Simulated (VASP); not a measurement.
# TaO3 (P1) in VASP: single point with PBEsol

Aim: the single point of TaO3 with PBEsol.

Everything below comes from runs of VASP 6.6.1. Logs are shortened: lines on timing, memory, paths and dates and some standing lists are left out, and cuts for length are marked.

## (1) The cell of the first run

The typed cell holds 4 atoms: a = 3.971 Å, b = 3.969 Å, c = 3.904 Å, α = 89.34°, β = 89.16°, γ = 89.69°.

## (2) Single point, PBEsol

Contents of INCAR:

```
SYSTEM = TaO3
PREC     = Accurate       ! precision mode
ENCUT    = 520            ! plane-wave cutoff, eV
EDIFF    = 1E-6           ! SCF threshold, eV
ISMEAR   = 0              ! smearing method
SIGMA    = 0.1            ! smearing width, eV
LREAL    = .False.        ! projectors in reciprocal space
LASPH    = .True.         ! aspherical terms in the spheres
NELM     = 80             ! most SCF steps
ALGO     = Normal         ! electronic algorithm
ISIF     = 2              ! what is computed and relaxed
LWAVE    = .False.        ! write WAVECAR
LCHARG   = .False.        ! write CHGCAR
GGA      = PS             ! functional
NBANDS   = 22             ! bands
```

Contents of KPOINTS:

```
regular mesh
0
Gamma
  8 8 8
  0 0 0
```

Contents of POSCAR:

```
TaO3
1.0
    3.9712884050      0.0105531010      0.0287438312
    0.0105531010      3.9693072977      0.0224934556
    0.0287438312      0.0224934556      3.9034762830
Ta O
1 3
Direct
    0.4800020641      0.5218159870      0.5178601876
    0.0202919277      0.5066292686      0.5077334202
    0.4705671014      0.5068511712      0.0004060818
    0.5120754067      0.0278776242      0.5049739620
```

Potentials or basis: VASP PAW PBE potentials, release 64 (Ta_pv, O).

Run with:

```console
cat potpaw_PBE.64/Ta_pv/POTCAR potpaw_PBE.64/O/POTCAR > POTCAR
mpirun -np 1 vasp_std > vasp.out
```

OUTCAR:

```text
SYSTEM = TaO3
   PREC = Accurate
   ENCUT = 520
   EDIFF = 1E-6
   ISMEAR = 0
   LREAL = .False.
   LASPH = .True.
   NELM = 80
   ISIF = 2
   GGA = PS

 ion  position               nearest neighbor table
   1  0.480  0.522  0.518-   2 1.83   3 1.88   4 1.97   4 2.01   3 2.02   2 2.15
   2  0.020  0.507  0.508-   1 1.83   1 2.15
   3  0.471  0.507  0.000-   1 1.88   1 2.02
   4  0.512  0.028  0.505-   1 1.97   1 2.01

  LATTYP: Found a triclinic cell.
 ALAT       =     3.9693850591
 B/A-ratio  =     1.4107798335
 C/A-ratio  =     1.7110260917
 COS(alpha) =     0.0008715400
 COS(beta)  =     0.5809969758
 COS(gamma) =     0.7050288580

  Lattice vectors:

 A1 = (  -0.0105531010,  -3.9693072977,  -0.0224934556)
 A2 = (   3.9607353040,  -3.9587541967,   0.0062503756)
 A3 = (  -3.9530976748,  -3.9573669431,   3.8522389962)

Analysis of symmetry for initial positions (statically):
=====================================================================
 Subroutine PRICEL returns:
 Original cell was already a primitive cell.

 Routine SETGRP: Setting up the symmetry group for a
 triclinic supercell.

 Subroutine GETGRP returns: Found  1 space group operations
 (whereof  1 operations were pure point group operations)
 out of a pool of  2 trial point group operations.

The static configuration has the point symmetry C_1 .

Analysis of symmetry for dynamics (positions and initial velocities):
=====================================================================
 Subroutine PRICEL returns:
 Original cell was already a primitive cell.

 Routine SETGRP: Setting up the symmetry group for a
 triclinic supercell.

 Subroutine GETGRP returns: Found  1 space group operations
 (whereof  1 operations were pure point group operations)
 out of a pool of  2 trial point group operations.

The dynamic configuration has the point symmetry C_1 .

 Subroutine INISYM returns: Found  1 space group operations
 (whereof  1 operations are pure point group operations),
 and found     1 'primitive' translations

----------------------------------------------------------------------------------------

                                     Primitive cell

  volume of cell :      61.5258

  direct lattice vectors                    reciprocal lattice vectors
     3.971288405  0.010553101  0.028743831     0.251822594 -0.000659028 -0.001850536
     0.010553101  3.969307298  0.022493456    -0.000659028  0.251943079 -0.001446948
     0.028743831  0.022493456  3.903476283    -0.001850536 -0.001446948  0.256203872

  length of vectors
     3.971406448  3.969385059  3.903646917     0.251830255  0.251948096  0.256214641

  position of ions in fractional coordinates (direct lattice)
     0.480002064  0.521815987  0.517860188
     0.020291928  0.506629269  0.507733420
     0.470567101  0.506851171  0.000406082
     0.512075407  0.027877624  0.504973962

  ion indices of the primitive-cell ions
   primitive index   ion index
                 1           1
                 2           2
                 3           3
                 4           4

----------------------------------------------------------------------------------------

 KPOINTS: regular mesh

Automatic generation of k-mesh.
 Grid dimensions read from file:
 generate k-points for:    8    8    8

 Generating k-lattice:

  Cartesian coordinates                     Fractional coordinates (reciprocal lattice)
     0.031477824 -0.000082378 -0.000231317     0.125000000 -0.000000000 -0.000000000
    -0.000082378  0.031492885 -0.000180869    -0.000000000  0.125000000  0.000000000
    -0.000231317 -0.000180869  0.032025484     0.000000000  0.000000000  0.125000000

  Length of vectors
     0.031478782  0.031493512  0.032026830

  Shift w.r.t. Gamma in fractional coordinates (k-lattice)
     0.000000000  0.000000000  0.000000000

 Subroutine IBZKPT returns following result:
 ===========================================

 Found    260 irreducible k-points:

 Following reciprocal coordinates:
            Coordinates               Weight
  0.000000  0.000000  0.000000      1.000000
  0.125000 -0.000000 -0.000000      2.000000
  0.250000 -0.000000 -0.000000      2.000000
  0.375000  0.000000 -0.000000      2.000000
  0.500000 -0.000000 -0.000000      1.000000
  0.000000  0.125000 -0.000000      2.000000
[... 16 lines left out ...]
  0.125000  0.375000 -0.000000      2.000000
  0.250000  0.375000 -0.000000      2.000000
 [... further k-points ...]
   k-points           NKPTS =    260   k-points in BZ     NKDIM =    260   number of bands    NBANDS=     22
   number of dos      NEDOS =    301   number of ions     NIONS =      4
   total plane-waves  NPLWV =  27000
   dimension x,y,z NGX =    30 NGY =   30 NGZ =   30
   dimension x,y,z NGXF=    60 NGYF=   60 NGZF=   60
   ions per type =               1   3
   NGX,Y,Z   is equivalent  to a cutoff of  12.56, 12.56, 12.78 a.u.
   NGXF,Y,Z  is equivalent  to a cutoff of  25.12, 25.13, 25.55 a.u.
 SYSTEM =  TaO3
   PREC   = accura    normal or accurate (medium, high low for compatibility)
   ISTART =      0    job   : 0-new  1-cont  2-samecut
   ICHARG =      2    charge: 1-file 2-atom 10-const
   ISPIN  =      1    spin polarized calculation?
   LNONCOLLINEAR =      F non collinear calculations
   LSORBIT =      F    spin-orbit coupling
   LASPH  =      T    aspherical Exc in radial PAW
   ENCUT  =  520.0 eV  38.22 Ry    6.18 a.u.   7.38  7.38  7.26*2*pi/ulx,y,z
   NELM   =     80;   NELMIN=  2; NELMDL= -5     # of ELM steps
   EDIFF  = 0.1E-05   stopping-criterion for ELM
   LREAL  =      F    real-space projection
   EDIFFG = 0.1E-04   stopping-criterion for IOM
   NSW    =      0    number of steps for IOM
   IBRION =     -1    ionic relax: 0-MD 1-quasi-New 2-CG
   NFREE  =      0    steps in history (QN), initial steepest desc. (CG)
   ISIF   =      2    stress and relaxation
   ISYM   =      2    0-nonsym 1-usesym 2-fastsym
   POTIM  = 0.5000    time-step for ionic-motion
   TEBEG  =    0.0;   TEEND  =   0.0 temperature during run
   PSTRESS=    0.0 pullay stress
   NELECT =      29.0000    total number of electrons
   NUPDOWN=      -1.0000    fix difference up-down
   EMIN   =  10.00;   EMAX   =-10.00  energy-range for DOS
   EFERMI =   0.00;   METHOD = LEGACY
   ISMEAR =     0;   SIGMA  =   0.10  broadening in eV -4-tet -1-fermi 0-gaus
   EFERMI_NEDOS =   21; number of points for ismear=-14 and -15
   IALGO  =     38    algorithm
   IMIX   =      4    mixing-type and parameters
     AMIX     =   0.40;   BMIX     =  1.00
     AMIX_MAG =   1.60;   BMIX_MAG =  1.00
  volume/ion in A,a.u.               =      15.38       103.80
  Fermi-wavevector in a.u.,A,eV,Ry     =   1.274056  2.407616 22.085216  1.623218
  Thomas-Fermi vector in A             =   2.406845
   LORBIT       =      0    0 simple, 1 ext, 2 COOP (PROOUT), +10 PAW based schemes
   GGA     = PS    functional components
   LHFCALC =     F    Hartree Fock is set to
   AEXX    =    0.0000 exact exchange contribution
   IVDW    =     0    specifies the selected vdW correction
   LEPSILON=     F    determine dielectric tensor
   LRPA    =     F    only Hartree local field effects (RPA)
 non-spin polarized calculation
 Gauss-broadening in eV      SIGMA  =   0.10
  energy-cutoff  :      520.00
  volume of cell :       61.53
 maximum number of plane-waves:      1686
 NGX is ok and might be reduce to    30
   NGX = 15   NGY = 15   NGZ = 15

 number of electron      29.0000005 magnetization

 Free energy of the ion-electron system (eV)
  ---------------------------------------------------
  ext. energy  EPLUGINS =         0.00000000
  ---------------------------------------------------
  free energy    TOTEN  =       -36.92005405 eV

  energy without entropy =      -36.90610918  energy(sigma->0) =      -36.91308162

 E-fermi :  -1.0840     XC(G=0):  -9.2939

 val. band max:       -1.0874964219   @ k =   0.2500   0.3750   0.2500
 cond. band min:      -1.0744856417   @ k =   0.2500  -0.2500   0.3750
 fundamental gap:      0.0130107802
 Fermi energy:        -1.0839916899

 k-point     1 :       0.0000    0.0000    0.0000
  band No.  band energies     occupation
      1     -34.5439      2.00000
      2     -34.4848      2.00000
      3     -34.4174      2.00000
      4     -18.2971      2.00000
      5     -17.6331      2.00000
      6     -17.4862      2.00000
[... 14 lines left out ...]
     21       6.8737      0.00000
     22      12.9594      0.00000

 k-point     2 :       0.1250   -0.0000   -0.0000
  band No.  band energies     occupation
      1     -34.5579      2.00000
      2     -34.4843      2.00000
      3     -34.4169      2.00000
      4     -18.2425      2.00000
      5     -17.5910      2.00000
      6     -17.4282      2.00000
[... 14 lines left out ...]
     21       7.3688      0.00000
     22      12.5163      0.00000

 k-point     3 :       0.2500   -0.0000   -0.0000
  band No.  band energies     occupation
      1     -34.5917      2.00000
      2     -34.4830      2.00000
      3     -34.4156      2.00000
      4     -18.1512      2.00000
      5     -17.5535      2.00000
      6     -17.1601      2.00000
[... 14 lines left out ...]
     21       8.4789      0.00000
     22      11.6205      0.00000
[... 476 lines left out ...]
 k-point    23 :       0.1250    0.3750   -0.0000
  band No.  band energies     occupation
      1     -34.5553      2.00000
      2     -34.5003      2.00000
      3     -34.4803      2.00000
      4     -18.0582      2.00000
      5     -17.4992      2.00000
      6     -16.7096      2.00000
[... 14 lines left out ...]
     21       8.9848      0.00000
     22      10.9713      0.00000

 k-point    24 :       0.2500    0.3750   -0.0000
  band No.  band energies     occupation
      1     -34.5887      2.00000
      2     -34.4992      2.00000
      3     -34.4790      2.00000
      4     -17.9821      2.00000
      5     -17.1828      2.00000
      6     -16.7018      2.00000
[... 14 lines left out ...]
     21       9.8229      0.00000
     22      11.3333      0.00000

 [... further k-points ...]

------------------------ aborting loop because EDIFF is reached ----------------------------------------

  FORCE on cell =-STRESS in cart. coord.  units (eV):
  Direction    XX          YY          ZZ          XY          YZ          ZX
  --------------------------------------------------------------------------------------
  -------------------------------------------------------------------------------------
  Total        1.0824658     -2.1446331      1.8737393     -0.1331288     -0.1113260      0.0081441
  in kB       28.1882019    -55.8478155     48.7935437     -3.4667712     -2.8990118      0.2120776
  external PRESSURE =       7.0446434 kB  Pullay stress =       0.0000000 kB

 VOLUME and BASIS-vectors are now :
 -----------------------------------------------------------------------------
  energy-cutoff  :      520.00
  volume of cell :       61.53
      direct lattice vectors                 reciprocal lattice vectors
     3.971288405  0.010553101  0.028743831     0.251822594 -0.000659028 -0.001850536
     0.010553101  3.969307298  0.022493456    -0.000659028  0.251943079 -0.001446948
     0.028743831  0.022493456  3.903476283    -0.001850536 -0.001446948  0.256203872

 POSITION                                       TOTAL-FORCE (eV/Angst)
 -----------------------------------------------------------------------------------
      1.92662      2.08796      2.04699         1.557462      0.246759     -0.714701
      0.10053      2.02260      1.99390        -2.337832      0.262752     -0.131533
      1.87412      2.01682      0.02651         0.622591      0.249526      0.926498
      2.04841      0.12742      1.98650         0.157778     -0.759037     -0.080264
 -----------------------------------------------------------------------------------
    total drift:                                0.000590      0.000259     -0.000548

  FREE ENERGIE OF THE ION-ELECTRON SYSTEM (eV)
  ---------------------------------------------------
  free  energy   TOTEN  =       -36.9200540531 eV

  energy  without entropy=      -36.9061091816  energy(sigma->0) =      -36.91308162
```

Wall time 4.3 min (1 thread of AMD EPYC 7R43 (Zen 3), shared host); peak memory 0.37 GiB.

Results:

```
Free energy   : -36.9201 eV
Pressure      : 0.7 GPa
Largest force : 2.356 eV/Å
```

Forces in eV/Å, atoms in the order of the input:
```
Ta   1.557  0.247 -0.715
O   -2.338  0.263 -0.132
O    0.623  0.250  0.926
O    0.158 -0.759 -0.080
```

Stress tensor (GPa, compression positive):
```
 2.82 -0.35  0.02
-0.35 -5.58 -0.29
 0.02 -0.29  4.88
```

Caveat: the PAW data sets were made with another functional, which shifts forces and pressure a little; spin-orbit coupling is left out, which moves the levels of the heavy elements; an odd number of electrons without spin polarisation forces a metal; a magnetic or distorted state may lie lower.
